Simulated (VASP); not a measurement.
Here is a VASP 6.6.1 calculation.

Contents of INCAR:

```
SYSTEM = AlAg2Te4
PREC = Accurate
ENCUT = 520
EDIFF = 1E-7
ISMEAR = -1
SIGMA = 0.1
LREAL = .False.
LASPH = .True.
NELM = 80
ALGO = Normal
ISIF = 2
LWAVE = .False.
LCHARG = .False.
GGA = PE
NBANDS = 34
```

KPOINTS

```
regular mesh
0
Gamma
  3 3 3
  0 0 0
```

The input POSCAR:

```
AlAg2Te4
1.0
    0.0000000000      6.3159150000     -0.0000002700
    6.3159150000      0.0000000000     -0.0000002700
    3.1579572500      3.1579572500     -5.9337102700
Al Ag Te
1 2 4
Direct
    0.2100327186      0.9250280914      0.3208774286
    0.1331068714      0.0602670691     -0.0914754896
    0.6336438541      0.2165755433      0.5647236919
    0.4455899192      0.3761502576      0.9137552276
    0.6597099967      0.1141288735      0.1958394897
    0.9229525554      0.9087248465      0.7022625500
    0.0571062720      0.5984417712      0.2579156638
```

Potentials or basis: VASP PAW PBE potentials, release 64 (Al, Ag, Te).

The run is started by

```console
$ cat potpaw_PBE.64/Al/POTCAR potpaw_PBE.64/Ag/POTCAR potpaw_PBE.64/Te/POTCAR > POTCAR
$ mpirun -np 1 vasp_std > vasp.out
```

Task: Predict the pressure.

Result: -0.5 GPa.

Task: What does it give for the band gap on the k mesh?

Result: None (metal or under the smearing width).

Task: What does it give for the largest force?

Result: 0.149 eV/Å.

Forces on the atoms (eV/Å):
```
Al   0.145  0.009  0.017
Ag  -0.103 -0.107  0.013
Ag   0.020  0.043 -0.001
Te  -0.017 -0.030 -0.039
Te  -0.020  0.031 -0.023
Te   0.041  0.022 -0.026
Te  -0.067  0.030  0.059
```

Caveat: the k mesh is coarse (spacing up to 0.38 Å⁻¹), so the values aren't converged. Spin-orbit coupling is left out, which matters for the levels of Te.

Cost: the PBE single point behind this (7 atoms in its input) took 87 s of wall time on one MPI rank of AMD EPYC 9R45 (Zen 5). The host was shared with other jobs, which can slow a run.
